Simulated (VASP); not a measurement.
Here is a VASP 6.6.1 calculation.

File INCAR:

```
  PREC = Accurate
  ENCUT = 520
  EDIFF = 1E-6
  ISMEAR = -1
  SIGMA = 0.36
  LREAL = Auto
  LASPH = True
  NELM = 100
  ALGO = Fast
  ISIF = 2
  LWAVE = False
  LCHARG = False
  GGA = CA
  NBANDS = 82
```

The input KPOINTS:

```
Automatic mesh
0
Gamma
  2 2 1
```

The input POSCAR:

```
Y2AlSi2
1.0
    8.2768620000      0.0000000000      0.0000000000
    0.0000000000      5.8735070000      0.0000000000
    0.0000000000      0.0000000000      8.8521560000
Y Al Si
8 4 8
Direct
    0.2176791156      0.1003999825      0.3050782205
   -0.0856604834      0.6194936007      0.2037017875
    0.6680792793      0.0056184491      0.3267678518
    0.4548825388      0.5181061332      0.2822589209
    0.4491074033      0.6130068458      0.7508114407
    0.2135471148      0.0269515300      0.7716312275
    0.0237529634      0.5561413309      0.7871076831
    0.7664136481      0.0811099740      0.7323752541
   -0.0460440201      0.0899292365      0.0419106938
    0.4669764942     -0.1340936514      0.0546533522
    0.1967170650      0.6168376066      0.4734665770
    0.7811535338      0.5818499918      0.5304131558
    0.3410833719      0.3429297011      0.0395609838
   -0.0343850121      0.2918528913      0.4656605690
    0.7236558976      0.3382646858      0.0273492695
    0.4407829924      0.2769384628      0.5232284655
    0.4554866325      0.9115678248      0.5271484145
    0.2094030322      0.6850421733      0.0632501280
   -0.0101366919      0.8745030865      0.5202461412
    0.7066929472      0.7422311747     -0.0241071215
```

Potentials or basis: VASP PAW LDA potentials, release 64 (Y_sv, Al, Si).

Launch:

```bash
$ cat potpaw_LDA.64/Y_sv/POTCAR potpaw_LDA.64/Al/POTCAR potpaw_LDA.64/Si/POTCAR > POTCAR
$ mpirun -np 1 vasp_std > vasp.out
```

(1) Predict the band gap on the k mesh.

(2) Estimate the pressure.

(3) What does it give for the largest force?

## Answers

(1) none (metal or under the smearing width).

(2) 1.1 GPa.

(3) 3.388 eV/Å.

Caveat: the k mesh is coarse (spacing up to 0.71 Å⁻¹), so the values aren't converged; forces of over 1 eV/Å show positions far from the minimum, so gaps and moduli don't describe the material at rest.

Cost: the LDA single point behind this (20 atoms in its input) took 8.5 min of wall time on one MPI rank of AMD EPYC 9R45 (Zen 5). The host was shared with other jobs.
